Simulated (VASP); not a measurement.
# CdBr2 (R-3m) in VASP: further runs, part 2 of 2

VASP 6.6.1.

### 3 Single point, PBEsol (strain -0.015 along x and y, +0.030 along z)

The input, INCAR:

```
PREC = Accurate
ENCUT = 520
EDIFF = 1E-6
ISMEAR = 0
SIGMA = 0.05
LREAL = F
LASPH = T
NELM = 80
ALGO = Normal
ISIF = 2
LWAVE = F
LCHARG = F
GGA = PS
NBANDS = 20
```

The input, KPOINTS:

```
Automatic mesh
0
Gamma
  6 6 6
```

The input, POSCAR:

```
CdBr2
1.0
    1.9453749264      1.1231627374      6.4100299000
   -1.9453749264      1.1231627374      6.4100299000
    0.0000000000     -2.2463254749      6.4100299000
Cd Br
1 2
Direct
    0.0000000000      0.0000000000      0.0000000000
    0.2500000000      0.2500000000      0.2500000000
    0.7500000000      0.7500000000      0.7500000000
```

Potentials or basis: VASP PAW PBE potentials, release 64 (Cd, Br).

Started as:

```
$ cat potpaw_PBE.64/Cd/POTCAR potpaw_PBE.64/Br/POTCAR > POTCAR
$ mpirun -np 1 vasp_std > vasp.out
```

OUTCAR:

```text
PREC = Accurate
   ENCUT = 520
   EDIFF = 1E-6
   ISMEAR = 0
   LREAL = F
   LASPH = T
   NELM = 80
   ISIF = 2
   GGA = PS

 ion  position               nearest neighbor table
   1  0.000  0.000  0.000-   3 2.76   3 2.76   2 2.76   2 2.76   3 2.76   2 2.76
   2  0.250  0.250  0.250-   1 2.76   1 2.76   1 2.76
   3  0.750  0.750  0.750-   1 2.76   1 2.76   1 2.76

  LATTYP: Found a trigonal (rhomboedric) cell.
 ALAT       =     6.7922353800
 COS(alpha) =     0.8359368037

  Lattice vectors:

 A1 = (   1.9453749264,   1.1231627374,   6.4100299000)
 A2 = (  -1.9453749264,   1.1231627374,   6.4100299000)
 A3 = (   0.0000000000,  -2.2463254749,   6.4100299000)

Analysis of symmetry for initial positions (statically):
=====================================================================
 Subroutine PRICEL returns:
 Original cell was already a primitive cell.

 Routine SETGRP: Setting up the symmetry group for a
 trigonal (rhombohedral) supercell.

 Subroutine GETGRP returns: Found 12 space group operations
 (whereof 12 operations were pure point group operations)
 out of a pool of 12 trial point group operations.

The static configuration has the point symmetry D_3d.

Analysis of symmetry for dynamics (positions and initial velocities):
=====================================================================
 Subroutine PRICEL returns:
 Original cell was already a primitive cell.

 Routine SETGRP: Setting up the symmetry group for a
 trigonal (rhombohedral) supercell.

 Subroutine GETGRP returns: Found 12 space group operations
 (whereof 12 operations were pure point group operations)
 out of a pool of 12 trial point group operations.

The dynamic configuration has the point symmetry D_3d.

 Subroutine INISYM returns: Found 12 space group operations
 (whereof 12 operations are pure point group operations),
 and found     1 'primitive' translations

----------------------------------------------------------------------------------------

                                     Primitive cell

  volume of cell :      84.0344

  direct lattice vectors                    reciprocal lattice vectors
     1.945374926  1.123162737  6.410029900     0.257019865  0.148390488  0.052001838
    -1.945374926  1.123162737  6.410029900    -0.257019865  0.148390488  0.052001838
     0.000000000 -2.246325475  6.410029900     0.000000000 -0.296780976  0.052001838

  length of vectors
     6.792235380  6.792235380  6.792235380     0.301302404  0.301302404  0.301302404

  position of ions in fractional coordinates (direct lattice)
     0.000000000  0.000000000  0.000000000
     0.250000000  0.250000000  0.250000000
     0.750000000  0.750000000  0.750000000

  ion indices of the primitive-cell ions
   primitive index   ion index
                 1           1
                 2           2
                 3           3

----------------------------------------------------------------------------------------

 KPOINTS: Automatic mesh

Automatic generation of k-mesh.
 Grid dimensions read from file:
 generate k-points for:    6    6    6

 Generating k-lattice:

  Cartesian coordinates                     Fractional coordinates (reciprocal lattice)
     0.042836644  0.024731748  0.008666973     0.166666667  0.000000000  0.000000000
    -0.042836644  0.024731748  0.008666973     0.000000000  0.166666667  0.000000000
     0.000000000 -0.049463496  0.008666973    -0.000000000 -0.000000000  0.166666667

  Length of vectors
     0.050217067  0.050217067  0.050217067

  Shift w.r.t. Gamma in fractional coordinates (k-lattice)
     0.000000000  0.000000000  0.000000000

 Subroutine IBZKPT returns following result:
 ===========================================

 Found     32 irreducible k-points:

 Following reciprocal coordinates:
            Coordinates               Weight
  0.000000  0.000000  0.000000      1.000000
  0.166667 -0.000000 -0.000000      6.000000
  0.333333 -0.000000 -0.000000      6.000000
  0.500000  0.000000 -0.000000      3.000000
  0.166667  0.166667 -0.000000      6.000000
  0.333333  0.166667  0.000000     12.000000
[... 16 lines left out ...]
  0.500000  0.500000  0.166667      6.000000
 -0.333333  0.500000  0.166667     12.000000
 [... further k-points ...]
   k-points           NKPTS =     32   k-points in BZ     NKDIM =     32   number of bands    NBANDS=     20
   number of dos      NEDOS =    301   number of ions     NIONS =      3
   total plane-waves  NPLWV = 157464
   dimension x,y,z NGX =    54 NGY =   54 NGZ =   54
   dimension x,y,z NGXF=   108 NGYF=  108 NGZF=  108
   ions per type =               1   2
   NGX,Y,Z   is equivalent  to a cutoff of  13.22, 13.22, 13.22 a.u.
   NGXF,Y,Z  is equivalent  to a cutoff of  26.43, 26.43, 26.43 a.u.
 SYSTEM =  unknown system
   PREC   = accura    normal or accurate (medium, high low for compatibility)
   ISTART =      0    job   : 0-new  1-cont  2-samecut
   ICHARG =      2    charge: 1-file 2-atom 10-const
   ISPIN  =      1    spin polarized calculation?
   LNONCOLLINEAR =      F non collinear calculations
   LSORBIT =      F    spin-orbit coupling
   LASPH  =      T    aspherical Exc in radial PAW
   ENCUT  =  520.0 eV  38.22 Ry    6.18 a.u.  12.63 12.63 12.63*2*pi/ulx,y,z
   NELM   =     80;   NELMIN=  2; NELMDL= -5     # of ELM steps
   EDIFF  = 0.1E-05   stopping-criterion for ELM
   LREAL  =      F    real-space projection
   EDIFFG = 0.1E-04   stopping-criterion for IOM
   NSW    =      0    number of steps for IOM
   IBRION =     -1    ionic relax: 0-MD 1-quasi-New 2-CG
   NFREE  =      0    steps in history (QN), initial steepest desc. (CG)
   ISIF   =      2    stress and relaxation
   ISYM   =      2    0-nonsym 1-usesym 2-fastsym
   POTIM  = 0.5000    time-step for ionic-motion
   TEBEG  =    0.0;   TEEND  =   0.0 temperature during run
   PSTRESS=    0.0 pullay stress
   NELECT =      26.0000    total number of electrons
   NUPDOWN=      -1.0000    fix difference up-down
   EMIN   =  10.00;   EMAX   =-10.00  energy-range for DOS
   EFERMI =   0.00;   METHOD = LEGACY
   ISMEAR =     0;   SIGMA  =   0.05  broadening in eV -4-tet -1-fermi 0-gaus
   EFERMI_NEDOS =   21; number of points for ismear=-14 and -15
   IALGO  =     38    algorithm
   IMIX   =      4    mixing-type and parameters
     AMIX     =   0.40;   BMIX     =  1.00
     AMIX_MAG =   1.60;   BMIX_MAG =  1.00
  volume/ion in A,a.u.               =      28.01       189.03
  Fermi-wavevector in a.u.,A,eV,Ry     =   1.107253  2.092405 16.680866  1.226009
  Thomas-Fermi vector in A             =   2.243765
   LORBIT       =      0    0 simple, 1 ext, 2 COOP (PROOUT), +10 PAW based schemes
   GGA     = PS    functional components
   LHFCALC =     F    Hartree Fock is set to
   AEXX    =    0.0000 exact exchange contribution
   IVDW    =     0    specifies the selected vdW correction
   LEPSILON=     F    determine dielectric tensor
   LRPA    =     F    only Hartree local field effects (RPA)
 non-spin polarized calculation
 Gauss-broadening in eV      SIGMA  =   0.05
  energy-cutoff  :      520.00
  volume of cell :       84.03
 maximum number of plane-waves:      2280
 NGX is ok and might be reduce to    54
   NGX = 25   NGY = 25   NGZ = 25

 number of electron      25.9999999 magnetization

 Free energy of the ion-electron system (eV)
  ---------------------------------------------------
  ext. energy  EPLUGINS =         0.00000000
  ---------------------------------------------------
  free energy    TOTEN  =        -7.42938923 eV

  energy without entropy =       -7.42938923  energy(sigma->0) =       -7.42938923

 E-fermi :   0.2912     XC(G=0):  -9.0544

 val. band max:        0.0167148553   @ k =   0.5000   0.5000   0.5000
 cond. band min:       2.7748218425   @ k =   0.0000   0.0000   0.0000
 fundamental gap:      2.7581069871
 Fermi energy:         0.2911726143

 k-point     1 :       0.0000    0.0000    0.0000
  band No.  band energies     occupation
      1     -14.0249      2.00000
      2     -13.4156      2.00000
      3      -7.0459      2.00000
      4      -7.0459      2.00000
      5      -6.9327      2.00000
      6      -6.7221      2.00000
[... 12 lines left out ...]
     19      10.7299      0.00000
[... 513 lines left out ...]
      4      -6.8848      2.00000
      5      -6.7617      2.00000
      6      -6.6858      2.00000
[... 12 lines left out ...]
     19      10.2588      0.00000
     20      11.3167      0.00000

 [... further k-points ...]

------------------------ aborting loop because EDIFF is reached ----------------------------------------

  FORCE on cell =-STRESS in cart. coord.  units (eV):
  Direction    XX          YY          ZZ          XY          YZ          ZX
  --------------------------------------------------------------------------------------
  -------------------------------------------------------------------------------------
  Total        0.7551485      0.7551485      0.1236373      0.0000000     -0.0000000      0.0000000
  in kB       14.3974512     14.3974512      2.3572343      0.0000000     -0.0000000      0.0000000
  external PRESSURE =      10.3840456 kB  Pullay stress =       0.0000000 kB

 VOLUME and BASIS-vectors are now :
 -----------------------------------------------------------------------------
  energy-cutoff  :      520.00
  volume of cell :       84.03
      direct lattice vectors                 reciprocal lattice vectors
     1.945374926  1.123162737  6.410029900     0.257019865  0.148390488  0.052001838
    -1.945374926  1.123162737  6.410029900    -0.257019865  0.148390488  0.052001838
     0.000000000 -2.246325475  6.410029900     0.000000000 -0.296780976  0.052001838

 POSITION                                       TOTAL-FORCE (eV/Angst)
 -----------------------------------------------------------------------------------
      0.00000      0.00000      0.00000         0.000000     -0.000000     -0.000000
      0.00000     -0.00000      4.80752         0.000000     -0.000000      0.045436
      0.00000     -0.00000     14.42257         0.000000      0.000000     -0.045436
 -----------------------------------------------------------------------------------
    total drift:                                0.000000      0.000000      0.000000

  FREE ENERGIE OF THE ION-ELECTRON SYSTEM (eV)
  ---------------------------------------------------
  free  energy   TOTEN  =        -7.4293892263 eV

  energy  without entropy=       -7.4293892263  energy(sigma->0) =       -7.42938923
```

Wall time 89 s (1 thread of Intel Xeon Platinum 8559C (Emerald Rapids), shared host); peak memory 0.38 GiB.

Results:

- Free energy: -7.4294 eV
- Pressure: 1.0 GPa
- Largest force: 0.045 eV/Å
- Band gap on the k mesh: 2.76 eV (least direct gap 2.87 eV)

Forces on the atoms (eV/Å):
```
Cd   0.000  0.000  0.000
Br   0.000  0.000  0.045
Br   0.000  0.000 -0.045
```

Levels at points of the mesh, in eV from the valence-band top:
```tsv
k point	band 11	band 12	band 13	band 14	band 15	band 16
(0.00, 0.00, 0.00)	-0.42	-0.12	-0.12	2.76	5.27	8.10
(0.50, 0.00, 0.00)	-1.38	-0.90	-0.40	3.99	6.25	7.71
(0.50, 0.50, 0.00)	-1.55	-0.14	-0.14	3.28	5.39	7.44
(0.50, 0.50, 0.50)	-0.56	0.00	0.00	4.10	5.24	8.32
```

Caveat: the cell differs from its parent crystal (strain -0.015 along x and y, +0.030 along z); the PAW data sets were made with another functional, which shifts forces and pressure a little. A k mesh can miss the band edges.
